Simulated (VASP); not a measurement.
# YSb (Fm-3m) in VASP: settings compared

The runs below take YSb through relaxation of cell and atoms, single point, with PBEsol0, PBE.

All numbers are computed with VASP 6.6.1; they aren't measurements. Logs are shortened: lines on timing, memory, paths and dates and some standing lists are left out, and cuts for length are marked.

## 1. Starting point

Symmetry: Fm-3m, No. 225, cubic system. The conventional cell has a = 6.190 Å, b = 6.190 Å, c = 6.190 Å, α = 90.00°, β = 90.00°, γ = 90.00°. Around Sb (site symmetry m-3m) lie 6 Y at 3.10 Å. Y (site symmetry m-3m) is surrounded by 6 Sb at 3.10 Å.

## 2. Relaxation of cell and atoms, PBEsol0

POSCAR

```
YSb
1.0
    0.0000000000      3.0950000000      3.0950000000
    3.0950000000      0.0000000000      3.0950000000
    3.0950000000      3.0950000000      0.0000000000
Sb Y
1 1
Direct
    0.0000000000      0.0000000000      0.0000000000
    0.5000000000      0.5000000000      0.5000000000
```

INCAR.step1

```
SYSTEM = YSb
PREC = Accurate
ENCUT = 600
EDIFF = 1E-5
ISMEAR = -1
SIGMA = 0.05
LREAL = .FALSE.
LASPH = .TRUE.
NELM = 60
ALGO = Normal
LWAVE = .TRUE.
LCHARG = .FALSE.
GGA = PE
```

INCAR.step2

```
SYSTEM = YSb
PREC = Accurate
ENCUT = 600
EDIFF = 1E-7
ISMEAR = -1
SIGMA = 0.05
LREAL = .FALSE.
LASPH = .TRUE.
NELM = 60
ALGO = Normal
ISIF = 3
LWAVE = .FALSE.
LCHARG = .FALSE.
GGA = PS
LHFCALC = .TRUE.
AEXX = 0.25
PRECFOCK = Fast
HFRCUT = -1
IBRION = 2
NSW = 60
EDIFFG = -0.02
ISTART = 1
```

KPOINTS

```
Automatic mesh
0
G
  4 4 4
  0 0 0
```

Potentials or basis: VASP PAW PBE potentials, release 64 (Sb, Y_sv).

Launch:

```
cat potpaw_PBE.64/Sb/POTCAR potpaw_PBE.64/Y_sv/POTCAR > POTCAR
cp INCAR.step1 INCAR
mpirun -np 1 vasp_std > vasp.out
cp INCAR.step2 INCAR
mpirun -np 1 vasp_std > vasp.out
```

OUTCAR:

```text
SYSTEM = YSb
   PREC = Accurate
   ENCUT = 600
   EDIFF = 1E-7
   ISMEAR = -1
   LREAL = .FALSE.
   LASPH = .TRUE.
   NELM = 60
   ISIF = 3
   GGA = PS
   LHFCALC = .TRUE.
   AEXX = 0.25
   PRECFOCK = Fast
   IBRION = 2
   NSW = 60
   EDIFFG = -0.02
   ISTART = 1

 ion  position               nearest neighbor table
   1  0.000  0.000  0.000-   2 3.10   2 3.10   2 3.10   2 3.10   2 3.10   2 3.10
   2  0.500  0.500  0.500-   1 3.10   1 3.10   1 3.10   1 3.10   1 3.10   1 3.10

  LATTYP: Found a face centered cubic cell.
 ALAT       =     6.1900000000

  Lattice vectors:

 A1 = (   0.0000000000,   3.0950000000,   3.0950000000)
 A2 = (   3.0950000000,   0.0000000000,   3.0950000000)
 A3 = (   3.0950000000,   3.0950000000,   0.0000000000)

Analysis of symmetry for initial positions (statically):
=====================================================================
 Subroutine PRICEL returns:
 Original cell was already a primitive cell.

 Routine SETGRP: Setting up the symmetry group for a
 face centered cubic supercell.

 Subroutine GETGRP returns: Found 48 space group operations
 (whereof 48 operations were pure point group operations)
 out of a pool of 48 trial point group operations.

The static configuration has the point symmetry O_h .

Analysis of symmetry for dynamics (positions and initial velocities):
=====================================================================
 Subroutine PRICEL returns:
 Original cell was already a primitive cell.

 Routine SETGRP: Setting up the symmetry group for a
 face centered cubic supercell.

 Subroutine GETGRP returns: Found 48 space group operations
 (whereof 48 operations were pure point group operations)
 out of a pool of 48 trial point group operations.

The dynamic configuration has the point symmetry O_h .

 Subroutine INISYM returns: Found 48 space group operations
 (whereof 48 operations are pure point group operations),
 and found     1 'primitive' translations

----------------------------------------------------------------------------------------

                                     Primitive cell

  volume of cell :      59.2942

  direct lattice vectors                    reciprocal lattice vectors
     0.000000000  3.095000000  3.095000000    -0.161550889  0.161550889  0.161550889
     3.095000000  0.000000000  3.095000000     0.161550889 -0.161550889  0.161550889
     3.095000000  3.095000000  0.000000000     0.161550889  0.161550889 -0.161550889

  length of vectors
     4.376990976  4.376990976  4.376990976     0.279814347  0.279814347  0.279814347

  position of ions in fractional coordinates (direct lattice)
     0.000000000  0.000000000  0.000000000
     0.500000000  0.500000000  0.500000000

  ion indices of the primitive-cell ions
   primitive index   ion index
                 1           1
                 2           2

----------------------------------------------------------------------------------------

 KPOINTS: Automatic mesh

Automatic generation of k-mesh.
 Grid dimensions read from file:
 generate k-points for:    4    4    4

 Generating k-lattice:

  Cartesian coordinates                     Fractional coordinates (reciprocal lattice)
    -0.040387722  0.040387722  0.040387722     0.250000000  0.000000000  0.000000000
     0.040387722 -0.040387722  0.040387722     0.000000000  0.250000000  0.000000000
     0.040387722  0.040387722 -0.040387722     0.000000000  0.000000000  0.250000000

  Length of vectors
     0.069953587  0.069953587  0.069953587

  Shift w.r.t. Gamma in fractional coordinates (k-lattice)
     0.000000000  0.000000000  0.000000000

 Subroutine IBZKPT returns following result:
 ===========================================

 Found      8 irreducible k-points:

 Following reciprocal coordinates:
            Coordinates               Weight
  0.000000  0.000000  0.000000      1.000000
  0.250000  0.000000  0.000000      8.000000
  0.500000  0.000000  0.000000      4.000000
  0.250000  0.250000  0.000000      6.000000
  0.500000  0.250000  0.000000     24.000000
 -0.250000  0.250000  0.000000     12.000000
  0.500000  0.500000  0.000000      3.000000
 -0.250000  0.500000  0.250000      6.000000
   k-points           NKPTS =      8   k-points in BZ     NKDIM =     64   number of bands    NBANDS=     12
   number of dos      NEDOS =    301   number of ions     NIONS =      2
   total plane-waves  NPLWV =  46656
   dimension x,y,z NGX =    36 NGY =   36 NGZ =   36
   dimension x,y,z NGXF=    72 NGYF=   72 NGZF=   72
   ions per type =               1   1
   NGX,Y,Z   is equivalent  to a cutoff of  13.67, 13.67, 13.67 a.u.
   NGXF,Y,Z  is equivalent  to a cutoff of  27.35, 27.35, 27.35 a.u.
 SYSTEM =  YSb
   PREC   = accura    normal or accurate (medium, high low for compatibility)
   ISTART =      1    job   : 0-new  1-cont  2-samecut
   ICHARG =      0    charge: 1-file 2-atom 10-const
   ISPIN  =      1    spin polarized calculation?
   LNONCOLLINEAR =      F non collinear calculations
   LSORBIT =      F    spin-orbit coupling
   LASPH  =      T    aspherical Exc in radial PAW
   ENCUT  =  600.0 eV  44.10 Ry    6.64 a.u.   8.74  8.74  8.74*2*pi/ulx,y,z
   NELM   =     60;   NELMIN=  2; NELMDL=  0     # of ELM steps
   EDIFF  = 0.1E-06   stopping-criterion for ELM
   LREAL  =      F    real-space projection
   EDIFFG = -.2E-01   stopping-criterion for IOM
   NSW    =     60    number of steps for IOM
   IBRION =      2    ionic relax: 0-MD 1-quasi-New 2-CG
   NFREE  =      1    steps in history (QN), initial steepest desc. (CG)
   ISIF   =      3    stress and relaxation
   ISYM   =      3    0-nonsym 1-usesym 2-fastsym
   POTIM  = 0.5000    time-step for ionic-motion
   TEBEG  =    0.0;   TEEND  =   0.0 temperature during run
   PSTRESS=    0.0 pullay stress
   NELECT =      16.0000    total number of electrons
   NUPDOWN=      -1.0000    fix difference up-down
   EMIN   =  10.00;   EMAX   =-10.00  energy-range for DOS
   EFERMI =   0.00;   METHOD = LEGACY
   ISMEAR =    -1;   SIGMA  =   0.05  broadening in eV -4-tet -1-fermi 0-gaus
   EFERMI_NEDOS =   21; number of points for ismear=-14 and -15
   IALGO  =     38    algorithm
   IMIX   =      1    mixing-type and parameters
     AMIX     =   0.40;   BMIX     =  1.00
     AMIX_MAG =   1.60;   BMIX_MAG =  1.00
  volume/ion in A,a.u.               =      29.65       200.07
  Fermi-wavevector in a.u.,A,eV,Ry     =   1.057899  1.999139 15.226962  1.119150
  Thomas-Fermi vector in A             =   2.193189
   LORBIT       =      0    0 simple, 1 ext, 2 COOP (PROOUT), +10 PAW based schemes
   GGA     = PS    functional components
   LHFCALC =     T    Hartree Fock is set to
   PRECFOCK=fast      Normal, Fast or Accurate (Low or Medium for compatibility)
   ENCUT4O =  -1.0   cutoff for four orbital integrals eV
   NKREDX  =     1    reduce k-point grid by
   NKREDY  =     1    reduce k-point grid by
   NKREDZ  =     1    reduce k-point grid by
   AEXX    =    0.2500 exact exchange contribution
   HFSCREEN=    0.0000 screening length (either q_TF or 0.3 A-1)
   HFSCREENC=   0.0000 screening length for correlation (either q_TF or 0.3 A-1)
   ENCUTFOCK=  -1.0 apply spherical cutoff to Coloumb kernel
   IVDW    =     0    specifies the selected vdW correction
   LEPSILON=     F    determine dielectric tensor
   LRPA    =     F    only Hartree local field effects (RPA)
 conjugate gradient relaxation of ions
 non-spin polarized calculation
  energy-cutoff  :      600.00
  volume of cell :       59.29
 maximum number of plane-waves:      2006
 NGX is ok and might be reduce to    36
  NGX = 20; NGY = 20; NGZ = 20

--------------------------------------- Ionic step        1  -------------------------------------------

 number of electron      15.9999999 magnetization

 Free energy of the ion-electron system (eV)
  ---------------------------------------------------
  ext. energy  EPLUGINS =         0.00000000
  ---------------------------------------------------
  free energy    TOTEN  =       -17.13441140 eV

  energy without entropy =      -17.13441056  energy(sigma->0) =      -17.13441098

------------------------ aborting loop because EDIFF is reached ----------------------------------------

  FORCE on cell =-STRESS in cart. coord.  units (eV):
  Direction    XX          YY          ZZ          XY          YZ          ZX
  --------------------------------------------------------------------------------------
  -------------------------------------------------------------------------------------
  Total       -0.9396797     -0.9396797     -0.9396797     -0.0000000      0.0000000      0.0000000
  in kB      -25.3909215    -25.3909215    -25.3909215     -0.0000000      0.0000000      0.0000000
  external PRESSURE =     -25.3909215 kB  Pullay stress =       0.0000000 kB
[... 57 lines left out ...]
  energy  without entropy=      -17.1409552744  energy(sigma->0) =      -17.14095542

--------------------------------------- Ionic step        3  -------------------------------------------

 number of electron      16.0000001 magnetization

 Free energy of the ion-electron system (eV)
  ---------------------------------------------------
  ext. energy  EPLUGINS =         0.00000000
  ---------------------------------------------------
  free energy    TOTEN  =       -17.15278533 eV

  energy without entropy =      -17.15278489  energy(sigma->0) =      -17.15278511

 E-fermi :   5.3093     XC(G=0):  -7.8619

 val. band max:        4.6798466314   @ k =   0.5000   0.5000   0.0000
 cond. band min:       5.9742173452   @ k =   0.2500   0.2500   0.0000
 fundamental gap:      1.2943707138
 Fermi energy:         5.3093227093

 k-point     1 :       0.0000    0.0000    0.0000
  band No.  band energies     occupation
      1     -41.2614      2.00000
      2     -19.8785      2.00000
      3     -19.8785      2.00000
      4     -19.8785      2.00000
      5      -6.4654      2.00000
      6       6.1483      0.00000
      7       6.1483      0.00000
      8       6.1483      0.00000
      9       7.0763      0.00000
     10       7.0763      0.00000
     11       7.0763      0.00000
     12       7.6397      0.00000
[... 132 lines left out ...]
  FREE ENERGIE OF THE ION-ELECTRON SYSTEM (eV)
  ---------------------------------------------------
  free  energy   TOTEN  =       -17.1527853348 eV

  energy  without entropy=      -17.1527848885  energy(sigma->0) =      -17.15278511

 reached required accuracy - stopping structural energy minimisation
```

Wall time 11 min (1 thread of Intel Xeon 6975P-C (Granite Rapids), shared host); peak memory 0.23 GiB.

What came out:

| Quantity | Value |
| --- | --- |
| Free energy | -17.1528 eV |
| Relaxed volume | 28.53 Å³/atom |
| Relaxed cell | a = 4.321 Å, b = 4.321 Å, c = 4.321 Å, α = 60.00°, β = 60.00°, γ = 60.00° |
| Space group after relaxing (to 0.05 Å) | Fm-3m (No. 225) |
| Energy gained by relaxing | 9.2 meV/atom |
| Ionic steps | 3 |
| Pressure after relaxing | 0.0 GPa |
| Band gap on the k mesh | none (metal or under the smearing width) |

Step by step:
```
step  energy change (eV)  largest force (eV/Å)  pressure (GPa)  volume (Å³)
   1              0.0000                0.0000           -2.54        59.29
   2             -0.0065                0.0000            2.29        55.35
   3             -0.0184                0.0000           -0.02        57.06
```

Final structure:
```
Sb Y
1.0
     0.00000    3.05559    3.05559
     3.05559    0.00000    3.05559
     3.05559    3.05559    0.00000
Sb Y
1 1
Direct
  0.00000 0.00000 0.00000
  0.50000 0.50000 0.50000
```

Levels at points of the mesh, in eV from the Fermi level:
| k point | band 6 | band 7 | band 8 | band 9 | band 10 | band 11 |
| --- | --- | --- | --- | --- | --- | --- |
| (0.00, 0.00, 0.00) | 0.84 | 0.84 | 0.84 | 1.77 | 1.77 | 1.77 |
| (0.50, 0.00, 0.00) | -5.54 | -2.69 | -2.69 | 4.01 | 4.01 | 4.05 |
| (0.50, 0.50, 0.00) | -4.08 | -1.47 | -1.47 | -0.63 | 3.37 | 3.78 |

Caveat: the k mesh is coarse (spacing up to 0.44 Å⁻¹), so the values aren't converged, least of all with exact exchange; the PAW data sets were made with another functional, which shifts forces and pressure a little. Spin-orbit coupling is left out, which matters for the levels of Sb.

## 3. Single point, PBE

INCAR

```
SYSTEM = YSb
ALGO = Normal
EDIFF = 1E-6
ENCUT = 520
GGA = PE
ISIF = 2
ISMEAR = 0
LASPH = .True.
LCHARG = .True.
LELF = .True.
LREAL = .False.
LVHAR = .True.
LWAVE = .False.
NBANDS = 15
NELM = 100
PREC = Accurate
SIGMA = 0.012
```

KPOINTS

```
k-points
0
Gamma
  8 8 8
  0 0 0
```

POSCAR is that of step 2.

Potentials or basis: VASP PAW PBE potentials, release 64 (Sb, Y_sv).

Launch:

```
cat potpaw_PBE.64/Sb/POTCAR potpaw_PBE.64/Y_sv/POTCAR > POTCAR
mpirun -np 1 vasp_std > vasp.out
```

It took 34 s on 1 thread of Intel Xeon Platinum 8488C (Sapphire Rapids), shared host; peak memory 0.23 GiB.

It converged, with:

```yaml
Free_energy: -12.9149 eV
Pressure: 0.5 GPa
Band_gap_on_the_k_mesh: none (metal or under the smearing width)
```

Levels at points of the mesh, in eV from the Fermi level:
| k point | band 4 | band 5 | band 6 | band 7 | band 8 | band 9 | band 10 | band 11 | band 12 | band 13 |
| --- | --- | --- | --- | --- | --- | --- | --- | --- | --- | --- |
| (0.00, 0.00, 0.00) | -22.84 | -9.81 | 0.76 | 0.76 | 0.76 | 1.12 | 1.12 | 1.12 | 1.70 | 1.70 |
| (0.50, 0.00, 0.00) | -22.85 | -8.35 | -4.16 | -1.75 | -1.75 | 2.91 | 2.91 | 3.16 | 3.39 | 6.08 |
| (0.50, 0.50, 0.00) | -22.87 | -8.65 | -2.87 | -0.71 | -0.71 | -0.42 | 2.52 | 2.91 | 3.57 | 3.57 |

The run has no spin-orbit coupling, so splittings on Sb are missing.

## 4. Single point, PBE

INCAR

```
SYSTEM = YSb
PREC = Accurate ; ENCUT = 520
EDIFF = 1E-6 ; ISMEAR = 0
SIGMA = 0.018000000000000002 ; LREAL = .FALSE.
LASPH = .TRUE. ; NELM = 60
ALGO = Fast ; ISIF = 2
LWAVE = .FALSE. ; LCHARG = .TRUE.
GGA = PE ; LELF = .TRUE.
LVHAR = .TRUE. ; NBANDS = 15
```

KPOINTS

```
Automatic mesh
0
G
  8 8 8
  0 0 0
```

POSCAR is that of step 3.

Launch:

```
cat potpaw_PBE.64/Sb/POTCAR potpaw_PBE.64/Y_sv/POTCAR > POTCAR
mpirun -np 1 vasp_std > vasp.out
```

It took 48 s on 1 thread of Intel Xeon Platinum 8259CL at 2.50GHz (Skylake/Cascade Lake), shared host; peak memory 0.23 GiB.

Results (log left out):

```
Free energy            : -12.9150 eV
Pressure               : 0.5 GPa
Band gap on the k mesh : none (metal or under the smearing width)
```

Levels at points of the mesh, in eV from the Fermi level:
| k point | band 4 | band 5 | band 6 | band 7 | band 8 | band 9 | band 10 | band 11 | band 12 | band 13 |
| --- | --- | --- | --- | --- | --- | --- | --- | --- | --- | --- |
| (0.00, 0.00, 0.00) | -22.84 | -9.81 | 0.76 | 0.76 | 0.76 | 1.12 | 1.12 | 1.12 | 1.70 | 1.70 |
| (0.50, 0.00, 0.00) | -22.85 | -8.35 | -4.16 | -1.75 | -1.75 | 2.91 | 2.91 | 3.16 | 3.39 | 6.08 |
| (0.50, 0.50, 0.00) | -22.87 | -8.65 | -2.87 | -0.71 | -0.71 | -0.42 | 2.52 | 2.91 | 3.57 | 3.57 |

Spin-orbit coupling is left out, which matters for the levels of Sb.

## 5. The runs side by side

| task | level | cell | k mesh | cutoff (eV) | smearing | grid for exact exchange (PRECFOCK) | exchange at q = 0 | mesh quality | gap on the mesh (eV) | pressure (GPa) |
| --- | --- | --- | --- | --- | --- | --- | --- | --- | --- | --- |
| relaxation of cell and atoms | PBEsol0 | relaxed | 4 × 4 × 4 | 600 | fermi-dirac 0.05 eV | Fast | truncated | coarse | none | 0.0 |
| single point | PBE | as given | 8 × 8 × 8 | 520 | gaussian 0.012 eV | - | - | not flagged | none | 0.5 |
| single point | PBE | as given | 8 × 8 × 8 | 520 | gaussian 0.018 eV | - | - | not flagged | none | 0.5 |

Alike in all rows: potentials or basis VASP PAW PBE potentials, release 64 (Sb, Y_sv); no spin polarisation.

Caveats: some runs use coarse meshes; the PAW data sets were made with another functional, which shifts forces and pressure a little (some runs).

Absolute energies hang on the potentials; compare differences alone.
